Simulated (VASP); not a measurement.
# Cu2O (Cuprite): the band gap up a ladder of functionals, part 2 of 2

Which functional reproduces the measured band gap of Cu2O (Cuprite), and what does it cost? The start is a cell from a database of measured crystal structures.

VASP 6.6.1, plane waves and PAW; the level of theory is named at each step.

So far, least gap on mesh and path (eV): step 2 (bands, level LDA) 0.531; step 4 (bands, level PBE) 0.525; step 5 (bands, level r2SCAN) 0.752; step 6 (bands, level TB-mBJ) 0.788; step 7 (bands, level LAK) 0.919.

## (9) Bands with HSE06

This step: HSE06; plane waves and PAW (Cu, O) (VASP 6.6.1).

HSE06 mixes in a quarter of exact exchange at short range, at far higher cost; in semiconductors this cures much of the gap error, while metals seldom gain.

Contents of INCAR:

```
SYSTEM = Cu2O
PREC = Accurate
ENCUT = 520
EDIFF = 1E-06
NELM = 100
ISMEAR = 0
SIGMA = 0.02
LREAL = .FALSE.
ALGO = Normal
LHFCALC = .TRUE.
AEXX = 0.25
GGA = PE
HFSCREEN = 0.2
LASPH = .TRUE.
NBANDS = 34
PRECFOCK = Fast
LORBIT = 11
LWAVE = .FALSE.
LCHARG = .FALSE.
KPAR = 2
```

Contents of POSCAR:

```
Cu2O
1.0
    4.2685000000      0.0000000000      0.0000000000
    0.0000000000      4.2685000000      0.0000000000
    0.0000000000      0.0000000000      4.2685000000
Cu O
4 2
Direct
    0.2500000000      0.2500000000      0.2500000000
    0.2500000000      0.7500000000      0.7500000000
    0.7500000000      0.7500000000      0.2500000000
    0.7500000000      0.2500000000      0.7500000000
    0.0000000000      0.0000000000      0.0000000000
    0.5000000000      0.5000000000      0.5000000000
```

Contents of KPOINTS:

```
Automatic mesh
0
Gamma
3 3 3
0 0 0
```

Contents of KPOINTS_OPT:

```
Line mode
6
Line-mode
Reciprocal
  0.00000000   0.00000000   0.00000000 GAMMA
  0.00000000   0.50000000   0.00000000 X

  0.00000000   0.50000000   0.00000000 X
  0.50000000   0.50000000   0.00000000 M

  0.50000000   0.50000000   0.00000000 M
  0.00000000   0.00000000   0.00000000 GAMMA

  0.00000000   0.00000000   0.00000000 GAMMA
  0.50000000   0.50000000   0.50000000 R

  0.50000000   0.50000000   0.50000000 R
  0.00000000   0.50000000   0.00000000 X

  0.50000000   0.50000000   0.00000000 M
  0.50000000   0.50000000   0.50000000 R
```

PAW data sets: Cu and O (PBE family, release 64).

The WAVECAR or CHGCAR of an earlier step is read.

On the command line:

```bash
> mpirun -np 8 vasp_std
```

Elapsed: 3 min, on 8 MPI ranks of Intel Xeon 6975P-C (Granite Rapids), shared host; peak memory 2.1 GiB; 23 min of CPU time.

The k-mesh is coarse for exact exchange; levels may shift by about 0.1 eV on a finer one.

The electronic bands at the labelled points (eV, zero at the valence-band top; v1 is the highest filled band, c1 the lowest empty one):

| point | v4 | v3 | v2 | v1 | c1 | c2 | c3 | c4 |
| --- | --- | --- | --- | --- | --- | --- | --- | --- |
| Γ | -2.25 | 0.00 | 0.00 | 0.00 | 2.04 | 2.56 | 2.56 | 10.09 |
| 0.40 of the way | -2.27 | -1.08 | -0.09 | -0.09 | 2.41 | 3.16 | 3.67 | 9.28 |
| X | -1.71 | -1.71 | -0.31 | -0.31 | 3.85 | 3.85 | 5.68 | 5.68 |
| 0.60 of the way | -1.77 | -1.77 | -0.56 | -0.56 | 3.69 | 3.69 | 5.48 | 5.48 |
| M | -1.73 | -1.73 | -0.68 | -0.68 | 3.40 | 3.40 | 5.53 | 5.53 |
| 0.60 of the way | -2.13 | -1.23 | -0.52 | -0.16 | 2.72 | 3.73 | 4.20 | 7.87 |
| Γ | -2.25 | 0.00 | 0.00 | 0.00 | 2.04 | 2.56 | 2.56 | 10.09 |
| 0.60 of the way | -1.71 | -1.01 | -1.01 | -0.59 | 3.75 | 4.63 | 4.63 | 5.90 |
| R | -0.90 | -0.76 | -0.76 | -0.76 | 3.87 | 3.87 | 3.87 | 6.81 |
| 0.60 of the way | -1.88 | -1.57 | -0.59 | -0.52 | 3.84 | 4.30 | 4.77 | 6.09 |
| X | -1.71 | -1.71 | -0.31 | -0.31 | 3.85 | 3.85 | 5.68 | 5.68 |
| jump to M | -1.73 | -1.73 | -0.68 | -0.68 | 3.40 | 3.40 | 5.53 | 5.53 |
| 0.60 of the way | -1.10 | -1.10 | -0.81 | -0.75 | 3.38 | 4.52 | 4.52 | 5.59 |
| R | -0.90 | -0.76 | -0.76 | -0.76 | 3.87 | 3.87 | 3.87 | 6.81 |

Of the projections kept (Cu, O), the largest for each band there; the rest of the weight can lie on other orbitals:

| point | v4 | v3 | v2 | v1 | c1 | c2 | c3 | c4 |
| --- | --- | --- | --- | --- | --- | --- | --- | --- |
| Γ | Cu 1.00 | Cu 0.86 | Cu 0.86 | Cu 0.86 | Cu 0.86 | Cu 1.00 | Cu 1.00 | Cu 0.64 |
| X | Cu 0.79 | Cu 0.79 | Cu 0.86 | Cu 0.86 | Cu 0.65 | Cu 0.65 | Cu 1.00 | Cu 1.00 |
| M | Cu 0.79 | Cu 0.79 | Cu 0.86 | Cu 0.86 | Cu 0.89 | Cu 0.89 | Cu 0.53 | Cu 0.53 |
| Γ | Cu 1.00 | Cu 0.86 | Cu 0.86 | Cu 0.86 | Cu 0.86 | Cu 1.00 | Cu 1.00 | Cu 0.64 |
| R | Cu 0.98 | Cu 0.91 | Cu 0.91 | Cu 0.91 | Cu 0.57 | Cu 0.57 | Cu 0.57 | Cu 0.65 |
| X | Cu 0.79 | Cu 0.79 | Cu 0.86 | Cu 0.86 | Cu 0.65 | Cu 0.65 | Cu 1.00 | Cu 1.00 |

The gap is 2.04 eV, direct at Γ. Against LDA that is +1.50 eV; this run took 16 times the core time, on fewer points of the path. The direct gap lies -0.13 eV from the measured 2.17 eV.

## (10) Dielectric constant for the exchange share

This step: PBE; plane waves and PAW (Cu, O) (VASP 6.6.1).

The share of exact exchange of the next level is the inverse of the dielectric constant, which this PBE response run supplies.

Contents of INCAR:

```
SYSTEM = Cu2O
PREC = Accurate
ENCUT = 520
EDIFF = 1E-08
NELM = 100
ISMEAR = 0
SIGMA = 0.01
LREAL = .FALSE.
ALGO = Normal
GGA = PE
NBANDS = 34
LASPH = .TRUE.
LORBIT = 11
LWAVE = .FALSE.
LCHARG = .FALSE.
KPAR = 8
LEPSILON = .TRUE.
```

POSCAR is that of step 9.

Contents of KPOINTS:

```
Automatic mesh
0
Gamma
10 10 10
0 0 0
```

On the command line:

```bash
> mpirun -np 8 vasp_std
```

Wall time 1.8 min (8 MPI ranks); peak memory 6.5 GiB; 14 min of CPU time.

Energies printed during the response cycles are not total energies of the cell. With a direct gap this small, the dielectric response converges slowly with the mesh, so tensor and charges are uncertain; a mesh that holds the point of the least gap tends to give too large a tensor. At this level the cell is under a pressure of 3.3 GPa, so at these settings it is away from equilibrium.

Numbers from this step:

```yaml
bands: 34
irreducible_k_points: 56
fermi_energy: 4.821 eV
pressure: 3.250 GPa
gap_on_the_k_mesh: 0.5254 eV
least_direct_gap_on_the_k_mesh: 0.5254 eV
```

Electronic dielectric tensor with local fields:

```
8.99 0.00 0.00
0.00 8.99 0.00
0.00 0.00 8.99
```

Born effective charge (e), principal values of the symmetric part by kind of site:

| atom | atoms with these values | low | middle | high | mean |
| --- | --- | --- | --- | --- | --- |
| Cu1 | 4 | 0.42 | 0.42 | 1.65 | 0.83 |
| O5 | 2 | -1.65 | -1.65 | -1.65 | -1.65 |

In full for O5:

```
-1.65  0.00  0.00
 0.00 -1.65  0.00
 0.00  0.00 -1.65
```

The Born charges sum to zero; the printed set may have that rule imposed, so this is no test.

## (11) Bands with r2SCAN-EpsX, ε∞ used 8.989

This step: r2SCAN-EpsX, exact-exchange share 1/8.989; plane waves and PAW (Cu, O) (VASP 6.6.1).

Here the share of exact exchange is set to the inverse of the computed dielectric constant, since screening weakens exchange.

Contents of INCAR:

```
SYSTEM = Cu2O
PREC = Accurate
ENCUT = 520
EDIFF = 1E-06
NELM = 100
ISMEAR = 0
SIGMA = 0.02
LREAL = .FALSE.
ALGO = Normal
LHFCALC = .TRUE.
AEXX = 0.111
METAGGA = R2SCAN
LASPH = .TRUE.
NBANDS = 34
PRECFOCK = Fast
HFRCUT = -1
LORBIT = 11
LWAVE = .FALSE.
LCHARG = .FALSE.
KPAR = 2
```

POSCAR is that of step 10.

Contents of KPOINTS:

```
Automatic mesh
0
Gamma
3 3 3
0 0 0
```

KPOINTS_OPT is that of step 9.

On the command line:

```bash
> mpirun -np 8 vasp_std
```

The job ended after 2.9 min (8 MPI ranks; peak memory 1.4 GiB; 23 min of CPU time).

The k-mesh is coarse for unscreened exact exchange, which converges slowly with it. The share of exact exchange rests on that dielectric constant; a constant that is too large makes it too small.

The electronic bands at the labelled points (eV, zero at the valence-band top; v1 is the highest filled band, c1 the lowest empty one):

| point | v4 | v3 | v2 | v1 | c1 | c2 | c3 | c4 |
| --- | --- | --- | --- | --- | --- | --- | --- | --- |
| Γ | -1.94 | 0.00 | 0.00 | 0.00 | 1.73 | 2.39 | 2.39 | 9.65 |
| 0.40 of the way | -1.97 | -1.03 | -0.09 | -0.09 | 2.09 | 2.99 | 3.46 | 8.99 |
| X | -1.50 | -1.50 | -0.35 | -0.35 | 3.53 | 3.53 | 5.47 | 5.47 |
| 0.60 of the way | -1.55 | -1.55 | -0.57 | -0.57 | 3.41 | 3.41 | 5.18 | 5.18 |
| M | -1.52 | -1.52 | -0.67 | -0.67 | 3.14 | 3.14 | 5.20 | 5.20 |
| 0.60 of the way | -1.91 | -1.16 | -0.49 | -0.18 | 2.40 | 3.52 | 3.96 | 7.59 |
| Γ | -1.94 | 0.00 | 0.00 | 0.00 | 1.73 | 2.39 | 2.39 | 9.65 |
| 0.60 of the way | -1.54 | -0.93 | -0.93 | -0.59 | 3.44 | 4.39 | 4.39 | 5.59 |
| R | -0.91 | -0.66 | -0.66 | -0.66 | 3.65 | 3.65 | 3.65 | 6.39 |
| 0.60 of the way | -1.68 | -1.40 | -0.57 | -0.54 | 3.54 | 3.97 | 4.55 | 5.77 |
| X | -1.50 | -1.50 | -0.35 | -0.35 | 3.53 | 3.53 | 5.47 | 5.47 |
| jump to M | -1.52 | -1.52 | -0.67 | -0.67 | 3.14 | 3.14 | 5.20 | 5.20 |
| 0.60 of the way | -0.99 | -0.99 | -0.82 | -0.67 | 3.13 | 4.29 | 4.29 | 5.25 |
| R | -0.91 | -0.66 | -0.66 | -0.66 | 3.65 | 3.65 | 3.65 | 6.39 |

Of the projections kept (Cu, O), the largest for each band there; the rest of the weight can lie on other orbitals:

| point | v4 | v3 | v2 | v1 | c1 | c2 | c3 | c4 |
| --- | --- | --- | --- | --- | --- | --- | --- | --- |
| Γ | Cu 1.00 | Cu 0.86 | Cu 0.86 | Cu 0.86 | Cu 0.87 | Cu 1.00 | Cu 1.00 | Cu 0.65 |
| X | Cu 0.82 | Cu 0.82 | Cu 0.87 | Cu 0.87 | Cu 0.66 | Cu 0.66 | Cu 1.00 | Cu 1.00 |
| M | Cu 0.82 | Cu 0.82 | Cu 0.87 | Cu 0.87 | Cu 0.89 | Cu 0.89 | Cu 0.54 | Cu 0.54 |
| Γ | Cu 1.00 | Cu 0.86 | Cu 0.86 | Cu 0.86 | Cu 0.87 | Cu 1.00 | Cu 1.00 | Cu 0.65 |
| R | Cu 0.98 | Cu 0.92 | Cu 0.92 | Cu 0.92 | Cu 0.58 | Cu 0.58 | Cu 0.58 | Cu 0.66 |
| X | Cu 0.82 | Cu 0.82 | Cu 0.87 | Cu 0.87 | Cu 0.66 | Cu 0.66 | Cu 1.00 | Cu 1.00 |

The gap is 1.73 eV, direct at Γ. Against LDA that is +1.20 eV; this run took 15 times the core time, on fewer points of the path. The direct gap lies -0.44 eV from the measured 2.17 eV.

## (12) Bands with B3LYP

This step: B3LYP; plane waves and PAW (Cu, O) (VASP 6.6.1).

B3LYP, with a fifth of exact exchange, was fitted to molecules.

Edit INCAR of step 11 so:

```diff
@@ -10,4 +10,7 @@
 LHFCALC = .TRUE.
-AEXX = 0.111
-METAGGA = R2SCAN
+AEXX = 0.2
+GGA = B3
+AGGAX = 0.72
+AGGAC = 0.81
+ALDAC = 0.19
 LASPH = .TRUE.
```

POSCAR is that of step 11.

KPOINTS is that of step 11.

KPOINTS_OPT is that of step 11.

On the command line:

```bash
> mpirun -np 8 vasp_std
```

Wall time 2.9 min (8 MPI ranks); peak memory 1.5 GiB; 23 min of CPU time.

The electronic bands at the labelled points (eV, zero at the valence-band top; v1 is the highest filled band, c1 the lowest empty one):

| point | v4 | v3 | v2 | v1 | c1 | c2 | c3 | c4 |
| --- | --- | --- | --- | --- | --- | --- | --- | --- |
| Γ | -2.12 | 0.00 | 0.00 | 0.00 | 2.47 | 3.09 | 3.09 | 10.34 |
| 0.40 of the way | -2.15 | -1.01 | -0.10 | -0.10 | 2.83 | 3.68 | 4.12 | 9.68 |
| X | -1.61 | -1.61 | -0.34 | -0.34 | 4.27 | 4.27 | 6.17 | 6.17 |
| 0.60 of the way | -1.66 | -1.66 | -0.57 | -0.57 | 4.15 | 4.15 | 5.91 | 5.91 |
| M | -1.63 | -1.63 | -0.69 | -0.69 | 3.87 | 3.87 | 5.94 | 5.94 |
| 0.60 of the way | -2.02 | -1.17 | -0.49 | -0.18 | 3.14 | 4.21 | 4.63 | 8.30 |
| Γ | -2.12 | 0.00 | 0.00 | 0.00 | 2.47 | 3.09 | 3.09 | 10.34 |
| 0.60 of the way | -1.62 | -0.98 | -0.98 | -0.58 | 4.17 | 5.09 | 5.09 | 6.33 |
| R | -0.92 | -0.70 | -0.70 | -0.70 | 4.36 | 4.36 | 4.36 | 7.12 |
| 0.60 of the way | -1.79 | -1.48 | -0.59 | -0.52 | 4.26 | 4.72 | 5.25 | 6.48 |
| X | -1.61 | -1.61 | -0.34 | -0.34 | 4.27 | 4.27 | 6.17 | 6.17 |
| jump to M | -1.63 | -1.63 | -0.69 | -0.69 | 3.87 | 3.87 | 5.94 | 5.94 |
| 0.60 of the way | -1.05 | -1.05 | -0.82 | -0.71 | 3.84 | 5.01 | 5.01 | 6.00 |
| R | -0.92 | -0.70 | -0.70 | -0.70 | 4.36 | 4.36 | 4.36 | 7.12 |

Of the projections kept (Cu, O), the largest for each band there; the rest of the weight can lie on other orbitals:

| point | v4 | v3 | v2 | v1 | c1 | c2 | c3 | c4 |
| --- | --- | --- | --- | --- | --- | --- | --- | --- |
| Γ | Cu 1.00 | Cu 0.86 | Cu 0.86 | Cu 0.86 | Cu 0.86 | Cu 1.00 | Cu 1.00 | Cu 0.65 |
| X | Cu 0.79 | Cu 0.79 | Cu 0.86 | Cu 0.86 | Cu 0.65 | Cu 0.65 | Cu 1.00 | Cu 1.00 |
| M | Cu 0.79 | Cu 0.79 | Cu 0.86 | Cu 0.86 | Cu 0.88 | Cu 0.88 | Cu 0.53 | Cu 0.53 |
| Γ | Cu 1.00 | Cu 0.86 | Cu 0.86 | Cu 0.86 | Cu 0.86 | Cu 1.00 | Cu 1.00 | Cu 0.65 |
| R | Cu 0.98 | Cu 0.91 | Cu 0.91 | Cu 0.91 | Cu 0.59 | Cu 0.59 | Cu 0.59 | Cu 0.65 |
| X | Cu 0.79 | Cu 0.79 | Cu 0.86 | Cu 0.86 | Cu 0.65 | Cu 0.65 | Cu 1.00 | Cu 1.00 |

The gap is 2.47 eV, direct at Γ. Against LDA that is +1.94 eV; this run took 15 times the core time, on fewer points of the path. The direct gap lies +0.30 eV from the measured 2.17 eV.

## (13) The ladder as a table

This step: ladder of functionals on one cell; plane waves and PAW (VASP 6.6.1).

No new run; the numbers come from the runs before.

A gap of 0 means none; cost is the wall time of each run, as given at its step, times its ranks, without the set-up around it. Results by level, by row:

| level | gap (eV) | least direct gap (eV) | pressure (GPa) | cost (core minutes) |
| --- | --- | --- | --- | --- |
| LDA | 0.531 | 0.531 | -7.46 | 1.52 |
| PBEsol | 0.49 | 0.49 | -2.77 | 1.68 |
| PBE | 0.525 | 0.526 | 3.66 | 1.68 |
| r2SCAN | 0.752 | 0.752 | -0.47 | 4.8 |
| TB-mBJ | 0.788 | 0.788 | - | 3.2 |
| LAK | 0.919 | 0.919 | 6.84 | 5.33 |
| HSE06 | 2.036 | 2.036 | - | 24 |
| r2SCAN-EpsX | 1.73 | 1.73 | - | 23.2 |
| B3LYP | 2.47 | 2.47 | - | 23.1 |

## (14) What came out

- gap, LDA: 0.531 eV
- gap, PBEsol: 0.490 eV
- gap, PBE: 0.525 eV
- gap, r2SCAN: 0.752 eV
- gap, TB-mBJ: 0.788 eV
- gap, LAK: 0.919 eV
- gap, HSE06: 2.04 eV
- gap, r2SCAN-EpsX: 1.73 eV
- gap, B3LYP: 2.47 eV

**Reading.** For Cu2O (Cuprite) the functional decides between a gap of 0.490 eV (PBEsol) and 2.47 eV (B3LYP), while across these levels the cost spans a factor of 16. The cheapest level whose direct gap lies within 0.15 eV of experiment (a bound picked here) is HSE06, at 24 core minutes. HSE06 moves the gap by +1.51 eV from PBE, at about 14 times the core time, though on fewer points of the path. On r2SCAN the gap grows with the share of exact exchange: 0.75 eV at none, 1.73 eV at 0.11. TB-mBJ lands -1.25 eV from HSE06 at 13 % of its cost. All levels use one geometry and one mesh, kept coarse to afford the hybrids, so no gap here is fully converged. Costs come from a shared host, and the hybrids use PRECFOCK = Fast. These are single-particle gaps of a static lattice, without excitons or temperature.

Comparison with the measured values:

| quantity | measured | PBEsol | PBE | r2SCAN | TB-mBJ | HSE06 | r2SCAN-EpsX | B3LYP |
| --- | --- | --- | --- | --- | --- | --- | --- | --- |
| band gap (direct gap) (eV) | 2.17 | 0.49 (-1.68 eV) | 0.53 (-1.64 eV) | 0.75 (-1.42 eV) | 0.79 (-1.38 eV) | 2.04 (-0.13 eV) | 1.73 (-0.44 eV) | 2.47 (+0.30 eV) |

Measured values from arxiv:2103.03167 (2021).

**Verdict.** For the band gap, of the levels listed nearest comes HSE06 (-0.13 eV, good agreement) and farthest PBEsol (-1.68 eV, a clear miss). Zero-point and thermal motion shift the measured gap.

[Lines on the potential files, build, host, timing and source positions are cut from VASP's logs without a mark.]

[Logs are printed without paths, hosts, clocks, repeated set-up lines and the standing remarks that a program may print on its own settings, such as how far it seeks lower states.]

[Hosts, paths, dates, database ids (printed as entryN), source tags and the programs' standing remarks are cut or masked in the printed files.]

[A measured line is paired with the nearest computed mode of its activity, which favours agreement.]

[In band tables of VASP the shares of atoms and orbitals are scaled to a sum of 1 inside the atoms' spheres.]
